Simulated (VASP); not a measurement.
# MoP: how cutoff and mesh change the relaxed cell

How far does the relaxed cell of MoP depend on cutoff and k mesh? The starting structure is a measured crystal structure from the Crystallography Open Database. The first relaxation on each setting starts from this cell expanded by 3 % in volume.

Calculated with VASP 6.6.1; Kohn-Sham DFT with plane waves and PAW; PBEsol.

### 1. The starting structure

The structure is hexagonal, space group P-6m2 (No. 187). The conventional cell has a = 3.223 Å, b = 3.223 Å, c = 3.191 Å, α = 90.00°, β = 90.00°, γ = 120.00°. Mo has 6 P at 2.45 Å nearest. Nearest to P lie 6 Mo at 2.45 Å. Farther neighbours are not listed.

### 2. Reference relaxation

This run starts from the cell of an earlier relaxation, which isn't shown; the restart sets up the plane waves anew.

Contents of INCAR:

```
SYSTEM = MoP
PREC = Accurate
ENCUT = 450
EDIFF = 1E-06
NELM = 100
ISMEAR = 0
SIGMA = 0.05
LREAL = .FALSE.
ALGO = Normal
GGA = PS
NBANDS = 27
ISPIN = 2
MAGMOM = 1 -1 0 0
LASPH = .TRUE.
LMAXMIX = 4
LORBIT = 11
LWAVE = .FALSE.
LCHARG = .FALSE.
KPAR = 8
IBRION = 2
NSW = 50
ISIF = 3
EDIFFG = -0.006
```

Contents of POSCAR:

```
MoP
1.0
    3.2079628850      0.0000000000      0.0000000000
   -1.6039814426      2.7781773528      0.0000000000
    0.0000000000      0.0000000000      6.3496543933
Mo P
2 2
Direct
    0.0000000000      0.0000000000      0.0000000000
    0.0000000000      0.0000000000      0.5000000000
    0.3333333333      0.6666666667      0.2500000000
    0.3333333333      0.6666666667      0.7500000000
```

Contents of KPOINTS:

```
Automatic mesh
0
Gamma
12 12 6
0 0 0
```

The projector-augmented-wave data sets are Mo_sv and P (PBE family, release 64).

The run is started by

```console
> mpirun -np 8 vasp_std
```

Output:

```text
[banner, memory and clock lines left out]
running    8 mpi-ranks, on    1 nodes
 distrk:  each k-point on    1 cores,    8 groups
 distr:  one band on    1 cores,    1 groups

 POSCAR found type information on POSCAR MoP
 POSCAR found :  2 types and       4 ions
|                                                                             |
|           W    W    AA    RRRRR   N    N  II  N    N   GGGG   !!!           |
|           W    W   A  A   R    R  NN   N  II  NN   N  G    G  !!!           |
|           W    W  A    A  R    R  N N  N  II  N N  N  G       !!!           |
|           W WW W  AAAAAA  RRRRR   N  N N  II  N  N N  G  GGG   !            |
|           WW  WW  A    A  R   R   N   NN  II  N   NN  G    G                |
|           W    W  A    A  R    R  N    N  II  N    N   GGGG   !!!           |
|                                                                             |
|     For optimal performance we recommend to set                             |
|       NCORE = 2 up to number-of-cores-per-socket                            |
|     NCORE specifies how many cores store one orbital (NPAR=cpu/NCORE).      |
|     This setting can greatly improve the performance of VASP for DFT.       |
|     The default, NCORE=1 might be grossly inefficient on modern             |
|     multi-core architectures or massively parallel machines. Do your        |
|     Unfortunately you need to use the default for GW and RPA                |
|     calculations (for HF NCORE is supported but not extensively tested      |
|     yet).                                                                   |
|                                                                             |

|                                                                             |
|               ----> ADVICE to this user running VASP <----                  |
|                                                                             |
|     You enforced a specific xc type in the INCAR file but a different       |
|     [... a line on the potential file left out ...]
|     I HOPE YOU KNOW WHAT YOU ARE DOING!                                     |
|                                                                             |

 LDA part: xc-table for (Slater+PW92), standard interpolation
 POSCAR, INCAR and KPOINTS ok, starting setup
 FFT: planning ... GRIDC
 FFT: planning ... GRID_SOFT
 FFT: planning ... GRID
 WAVECAR not read
 entering main loop
       N       E                     dE             d eps       ncg     rms          rms(c)
DAV:   1     0.293036369293E+03    0.29304E+03   -0.19719E+04  8272   0.125E+03
DAV:   2    -0.296530735866E+02   -0.32269E+03   -0.31555E+03  9293   0.376E+02
DAV:   3    -0.398568546243E+02   -0.10204E+02   -0.10007E+02 10323   0.616E+01
DAV:   4    -0.399698177972E+02   -0.11296E+00   -0.11266E+00  9673   0.624E+00
DAV:   5    -0.399709579030E+02   -0.11401E-02   -0.11399E-02  9779   0.639E-01    0.338E+01
DAV:   6    -0.381317658844E+02    0.18392E+01   -0.92652E+00  9144   0.194E+01    0.860E+00
DAV:   7    -0.381230422187E+02    0.87237E-02   -0.61295E-01  8818   0.501E+00    0.720E+00
DAV:   8    -0.381068200291E+02    0.16222E-01   -0.31537E-02  9825   0.101E+00    0.316E+00
DAV:   9    -0.380971045229E+02    0.97155E-02   -0.24530E-02  9453   0.967E-01    0.350E-01
DAV:  10    -0.380975809961E+02   -0.47647E-03   -0.16557E-03  8841   0.285E-01    0.166E-01
DAV:  11    -0.380976270113E+02   -0.46015E-04   -0.30473E-04  9927   0.112E-01    0.855E-02
DAV:  12    -0.380976331401E+02   -0.61288E-05   -0.24872E-05  9059   0.309E-02    0.306E-02
DAV:  13    -0.380976361446E+02   -0.30045E-05   -0.11431E-05  9033   0.198E-02    0.117E-02
DAV:  14    -0.380976359054E+02    0.23911E-06   -0.66486E-07  4712   0.597E-03
   1 F= -.38097636E+02 E0= -.38096633E+02  d E =-.380976E+02  mag=    -0.0000
 curvature:   0.00 expect dE= 0.000E+00 dE for cont linesearch  0.000E+00
 trial: gam= 0.00000 g(F)=  0.864E-50 g(S)=  0.587E-05 ort = 0.000E+00 (trialstep = 0.100E+01)
 search vector abs. value=  0.587E-05
 reached required accuracy - stopping structural energy minimisation
```

Elapsed: 14 s, on 8 MPI ranks of AMD EPYC 9R45, shared host; peak memory 2.1 GiB.

Lines that name or quote the potential files are left out of all logs, and their timing lines are given in words.

From OUTCAR (step 2):

```text
ion  position               nearest neighbor table
   1  0.000  0.000  0.000-   3 2.44   4 2.44   3 2.44   4 2.44   3 2.44   4 2.44   2 3.17   2 3.17

  LATTYP: Found a hexagonal cell.
 ALAT       =     3.2079628850
 C/A-ratio  =     1.9793416012

 Subroutine GETGRP returns: Found 12 space group operations
 (whereof 12 operations were pure point group operations)

The static configuration has the point symmetry D_3h.

 Found     76 irreducible k-points:

   k-points           NKPTS =     76   k-points in BZ     NKDIM =     76   number of bands    NBANDS=     27

   dimension x,y,z NGX =    24 NGY =   24 NGZ =   48
   dimension x,y,z NGXF=    48 NGYF=   48 NGZF=   96

   ENCUT  =  450.0 eV  33.07 Ry    5.75 a.u.   5.55  5.55 10.98*2*pi/ulx,y,z

   NELECT =      38.0000    total number of electrons

 k-points in reciprocal lattice and weights: Automatic mesh
   0.00000000  0.00000000  0.00000000       0.001
   0.08333333  0.00000000  0.00000000       0.007
   0.16666667 -0.00000000  0.00000000       0.007
   0.25000000 -0.00000000  0.00000000       0.007
   0.33333333  0.00000000  0.00000000       0.007
   0.41666667  0.00000000  0.00000000       0.007
   0.50000000 -0.00000000  0.00000000       0.003
   0.08333333  0.08333333  0.00000000       0.007
   0.16666667  0.08333333  0.00000000       0.014
[...]
0.33333333  0.25000000  0.50000000       0.014
   0.33333333  0.33333333  0.50000000       0.002

 average (electrostatic) potential at core
       1 -69.5440       2 -69.5440       3 -77.0515       4 -77.0515

 E-fermi :  12.0552

 spin component 1
 k-point     1 :       0.0000    0.0000    0.0000
  band No.  band energies     occupation
    ...
     15       9.2870      1.00000
     16       9.2870      1.00000
     17      10.3130      1.00000
     18      10.3130      1.00000
     19      11.3685      1.00000
     20      12.3373      0.00000
     21      12.3373      0.00000
     22      13.4142      0.00000
     23      15.0192      0.00000
     24      15.0192      0.00000
    ...

 k-point     2 :       0.0833    0.0000    0.0000
  band No.  band energies     occupation
    ...
     15       9.1163      1.00000
     16       9.1341      1.00000
     17      10.1698      1.00000
     18      10.4628      1.00000
     19      10.6716      1.00000
     20      12.2837      0.00000
     21      13.1338      0.00000
     22      13.4761      0.00000
     23      14.8267      0.00000
     24      15.3211      0.00000
    ...

 k-point     3 :       0.1667   -0.0000    0.0000
  band No.  band energies     occupation
    ...
     15       8.7129      1.00000
     16       9.1202      1.00000
     17       9.7849      1.00000
     18       9.8796      1.00000
     19      10.8993      1.00000
     20      12.1419      0.00712
     21      13.6205      0.00000
     22      14.2880      0.00000
     23      14.5694      0.00000
     24      14.6536      0.00000
    ...

 k-point     4 :       0.2500   -0.0000    0.0000
  band No.  band energies     occupation
    ...
     16       9.0472      1.00000
     17       9.6020      1.00000
     18       9.7316      1.00000
     19      11.5790      1.00000
     20      11.9580      0.99702
     21      13.7826      0.00000
     22      13.8400      0.00000
     23      14.5925      0.00000
     24      14.8204      0.00000
     25      15.3644      0.00000
    ...

 k-point     5 :       0.3333    0.0000    0.0000
  band No.  band energies     occupation
    ...
     15       8.5021      1.00000
     16       8.5431      1.00000
     17       9.9801      1.00000
     18      10.1448      1.00000
     19      11.7841      1.00000
     20      12.4057      0.00000
     21      13.6989      0.00000
     22      13.9115      0.00000
     23      14.2977      0.00000
     24      14.9216      0.00000
    ...

 k-point     6 :       0.4167    0.0000    0.0000
  band No.  band energies     occupation
    ...
     15       8.1686      1.00000
     16       8.3091      1.00000
     17      10.5861      1.00000
     18      10.6003      1.00000
     19      11.6624      1.00000
     20      13.1743      0.00000
     21      13.9316      0.00000
     22      13.9562      0.00000
     23      14.1348      0.00000
     24      15.4070      0.00000
    ...

  Total       -0.0149150     -0.0149150     -0.0064725      0.0000000     -0.0000000      0.0000000
  in kB       -0.4222740     -0.4222740     -0.1832495      0.0000000     -0.0000000      0.0000000
  external PRESSURE =      -0.3425991 kB  Pullay stress =       0.0000000 kB

  energy-cutoff  :      450.00
  volume of cell :       56.59
      direct lattice vectors                 reciprocal lattice vectors
     3.207962885  0.000000000  0.000000000     0.311724305  0.179974111  0.000000000
    -1.603981443  2.778177353  0.000000000     0.000000000  0.359948223  0.000000000
     0.000000000  0.000000000  6.349654393     0.000000000  0.000000000  0.157488886

 POSITION                                       TOTAL-FORCE (eV/Angst)
 -----------------------------------------------------------------------------------
      0.00000      0.00000      0.00000         0.000000     -0.000000      0.000000
      0.00000      0.00000      3.17483        -0.000000      0.000000     -0.000000
     -0.00000      1.85212      1.58741         0.000000      0.000000     -0.000000
     -0.00000      1.85212      4.76224        -0.000000      0.000000     -0.000000
 -----------------------------------------------------------------------------------
    total drift:                                0.000000     -0.000000      0.000000

  FREE ENERGIE OF THE ION-ELECTRON SYSTEM (eV)
  ---------------------------------------------------
  free  energy   TOTEN  =       -38.0976359054 eV

  energy  without entropy=      -38.0956293819  energy(sigma->0) =      -38.09663264

 reached required accuracy - stopping structural energy minimisation

 total charge
# of ion       s       p       d       tot
------------------------------------------
    1        2.279   6.200   4.160  12.638
    2        2.279   6.200   4.160  12.638
    3        1.010   1.511   0.000   2.521
    4        1.010   1.511   0.000   2.521
--------------------------------------------------
tot          6.578  15.422   8.319  30.320

 magnetization (x)
# of ion       s       p       d       tot
------------------------------------------
    1       -0.000   0.000   0.000   0.000
    2        0.000  -0.000  -0.000  -0.000
    3        0.000   0.000   0.000   0.000
    4        0.000   0.000   0.000   0.000
--------------------------------------------------
tot          0.000   0.000   0.000   0.000

[... 1 further part left out ...]
```

CONTCAR:

```
MoP
   1.00000000000000
     3.2079628850000002    0.0000000000000000    0.0000000000000000
    -1.6039814426000001    2.7781773528000002    0.0000000000000000
     0.0000000000000000    0.0000000000000000    6.3496543932999998
  Mo              P
     2     2
Direct
     0.0000000000000000    0.0000000000000000    0.0000000000000000
     0.0000000000000000    0.0000000000000000    0.5000000000000000
     0.3333333332999970    0.6666666667000030    0.2500000000000000
     0.3333333332999970    0.6666666667000030    0.7500000000000000
```

The PAW data sets were made with PBE, which is usual practice but a small mismatch for other functionals. The run keeps the 12 symmetry operations of its start, so it cannot find a distortion of lower symmetry.

The reference relaxation ends at 14.147 Å³ an atom. Pressures at 0.985 and 1.015 times this volume, from two more relaxations that aren't shown, give a bulk modulus of 233.1 GPa.

### 3. Relaxation with a cutoff of 260 eV

Against step 2 the input has ENCUT = 260. This run starts from the cell of an earlier relaxation, which isn't shown; the restart sets up the plane waves anew.

INCAR: that of step 2 with these lines changed.

```diff
@@ -2,3 +2,3 @@
 PREC = Accurate
-ENCUT = 450
+ENCUT = 260
 EDIFF = 1E-06
```

Contents of POSCAR:

```
MoP
1.0
    3.2019026556      0.0000000000      0.0000000000
   -1.6009513278      2.7729290402      0.0000000000
    0.0000000000      0.0000000000      6.3466762089
Mo P
2 2
Direct
    0.0000000000      0.0000000000      0.0000000000
    0.0000000000      0.0000000000      0.5000000000
    0.3333333333      0.6666666667      0.2500000000
    0.3333333333      0.6666666667      0.7500000000
```

KPOINTS is that of step 2.

The run is started by

```console
> mpirun -np 8 vasp_std
```

Output:

```text
[banner, memory and clock lines left out]
running    8 mpi-ranks, on    1 nodes
[...]
[... a notice as in an earlier step ...]

 [... a notice as in an earlier step ...]

 LDA part: xc-table for (Slater+PW92), standard interpolation
 POSCAR, INCAR and KPOINTS ok, starting setup
[...]
entering main loop
       N       E                     dE             d eps       ncg     rms          rms(c)
DAV:   1     0.193139920009E+03    0.19314E+03   -0.14777E+04  9072   0.831E+02
DAV:   2    -0.335983727076E+02   -0.22674E+03   -0.22109E+03  9799   0.292E+02
DAV:   3    -0.398525762800E+02   -0.62542E+01   -0.61667E+01 10149   0.451E+01
DAV:   4    -0.399059050579E+02   -0.53329E-01   -0.53211E-01  9835   0.404E+00
[...]
DAV:  12    -0.380529492823E+02   -0.11224E-05   -0.22403E-05  8982   0.270E-02    0.303E-02
DAV:  13    -0.380529526940E+02   -0.34117E-05   -0.11548E-05  9054   0.193E-02    0.112E-02
DAV:  14    -0.380529527894E+02   -0.95360E-07   -0.61301E-07  4715   0.571E-03
   1 F= -.38052953E+02 E0= -.38051971E+02  d E =-.380530E+02  mag=     0.0000
[... from here on, the cycles between the ionic steps are left out ...]
   2 F= -.38050507E+02 E0= -.38049538E+02  d E =0.244549E-02  mag=    -0.0000
   3 F= -.38053483E+02 E0= -.38052505E+02  d E =-.530474E-03  mag=    -0.0000
   4 F= -.38053501E+02 E0= -.38052530E+02  d E =-.182254E-04  mag=     0.0000
 trial-energy change:   -0.000018  1 .order   -0.000018   -0.000045    0.000008
 step:   0.7230(harm=  0.7230)  dis= 0.00000  next Energy=   -38.053502 (dE=-0.188E-04)
 reached required accuracy - stopping structural energy minimisation
```

Wall time 18 s (8 MPI ranks); peak memory 1.4 GiB; 2.3 min of CPU time.

Parts of OUTCAR (step 3):

```text
  Total        0.0050628      0.0050628     -0.0100795      0.0000000      0.0000000      0.0000000
  in kB        0.1444500      0.1444500     -0.2875830      0.0000000      0.0000000      0.0000000
  external PRESSURE =       0.0004390 kB  Pullay stress =       0.0000000 kB

 POSITION                                       TOTAL-FORCE (eV/Angst)
 -----------------------------------------------------------------------------------
      1.59862      2.76890      6.34310        -0.000000      0.000000     -0.000000
      3.19725     -0.00000      3.17155        -0.000000     -0.000000     -0.000000
     -0.00000      1.84593      1.58578         0.000000      0.000000      0.000000
     -0.00000      1.84593      4.75733         0.000000      0.000000      0.000000
 -----------------------------------------------------------------------------------
    total drift:                                0.000000     -0.000000     -0.000000

  FREE ENERGIE OF THE ION-ELECTRON SYSTEM (eV)
  ---------------------------------------------------
  free  energy   TOTEN  =       -38.0535014892 eV

  energy  without entropy=      -38.0515593806  energy(sigma->0) =      -38.05253043

 magnetization (x)
# of ion       s       p       d       tot
------------------------------------------
    1       -0.000  -0.000  -0.000  -0.000
    2        0.000   0.000   0.000   0.000
    3        0.000   0.000   0.000   0.000
    4        0.000   0.000   0.000   0.000
--------------------------------------------------
tot          0.000   0.000   0.000   0.000

[... 2 parts as in an earlier step ...]

[... 2 further parts left out ...]
[key lines of the parts left out:]
E-fermi :  12.1948
```

With a cutoff of 260 eV the cell ends at 14.039 Å³ an atom, -0.77 % from the reference; the bulk modulus is 237.8 GPa against 233.1 GPa.

### 4. Relaxation with a 7×7×3 mesh

Against step 2 the input has a 7×7×3 mesh. This run starts from the cell of an earlier relaxation, which isn't shown; the restart sets up the plane waves anew.

INCAR: that of step 3 with these lines changed.

```diff
@@ -2,3 +2,3 @@
 PREC = Accurate
-ENCUT = 260
+ENCUT = 450
 EDIFF = 1E-06
```

Contents of POSCAR:

```
MoP
1.0
    3.2113177265      0.0000000000      0.0000000000
   -1.6056588633      2.7810827308      0.0000000000
    0.0000000000      0.0000000000      6.3371105319
Mo P
2 2
Direct
    0.0000000000      0.0000000000      0.0000000000
    0.0000000000      0.0000000000      0.5000000000
    0.3333333333      0.6666666667      0.2500000000
    0.3333333333      0.6666666667      0.7500000000
```

Contents of KPOINTS:

```
Automatic mesh
0
Gamma
7 7 3
0 0 0
```

The run is started by

```console
> mpirun -np 8 vasp_std
```

Output:

```text
[... set-up lines as in an earlier step ...]
 entering main loop
       N       E                     dE             d eps       ncg     rms          rms(c)
DAV:   1     0.296943978885E+03    0.29694E+03   -0.19595E+04  1728   0.125E+03
DAV:   2    -0.291316974865E+02   -0.32608E+03   -0.31915E+03  1936   0.380E+02
DAV:   3    -0.398759014197E+02   -0.10744E+02   -0.10511E+02  2196   0.629E+01
DAV:   4    -0.399957322976E+02   -0.11983E+00   -0.11962E+00  2025   0.631E+00
[...]
DAV:  12    -0.381215999330E+02   -0.92187E-05   -0.23999E-05  1898   0.303E-02    0.310E-02
DAV:  13    -0.381216039845E+02   -0.40516E-05   -0.10285E-05  1917   0.190E-02    0.103E-02
DAV:  14    -0.381216037625E+02    0.22200E-06   -0.56950E-07   999   0.594E-03
   1 F= -.38121604E+02 E0= -.38118812E+02  d E =-.381216E+02  mag=    -0.0000
[...]
reached required accuracy - stopping structural energy minimisation
```

It took 5.2 s on 8 MPI ranks; peak memory 1.5 GiB.

OUTCAR, selected parts (step 4):

```text
  Total       -0.0169074     -0.0169074     -0.0173265      0.0000000     -0.0000000     -0.0000000
  in kB       -0.4786295     -0.4786295     -0.4904927      0.0000000     -0.0000000     -0.0000000
  external PRESSURE =      -0.4825839 kB  Pullay stress =       0.0000000 kB

 POSITION                                       TOTAL-FORCE (eV/Angst)
 -----------------------------------------------------------------------------------
      0.00000      0.00000      0.00000        -0.000000      0.000000      0.000000
      0.00000      0.00000      3.16856         0.000000      0.000000      0.000000
     -0.00000      1.85406      1.58428        -0.000000      0.000000     -0.000000
     -0.00000      1.85406      4.75283        -0.000000      0.000000     -0.000000
 -----------------------------------------------------------------------------------
    total drift:                                0.000000     -0.000000      0.000000

  FREE ENERGIE OF THE ION-ELECTRON SYSTEM (eV)
  ---------------------------------------------------
  free  energy   TOTEN  =       -38.1216037625 eV

  energy  without entropy=      -38.1160211715  energy(sigma->0) =      -38.11881247

 magnetization (x)
# of ion       s       p       d       tot
------------------------------------------
    1       -0.000   0.000  -0.000  -0.000
    2        0.000  -0.000   0.000   0.000
    3        0.000   0.000   0.000   0.000
    4        0.000   0.000   0.000   0.000
--------------------------------------------------
tot          0.000   0.000   0.000   0.000

[... 1 part as in an earlier step ...]

[... 3 further parts left out ...]
[key lines of the parts left out:]
E-fermi :  11.9493
```

With a 7×7×3 mesh the cell ends at 14.149 Å³ an atom, +0.01 % from the reference; the bulk modulus is 233.4 GPa against 233.1 GPa.

(Continued in part 2 of 2.)

[Lines on the potential files, build, host, timing and source positions are cut from VASP's logs without a mark.]

[Logs are printed without paths, hosts, clocks, repeated set-up lines and the standing remarks that a program may print on its own settings, such as how far it seeks lower states.]

[Hosts, paths, dates, database ids (printed as entryN), source tags and the programs' standing remarks are cut or masked in the printed files.]
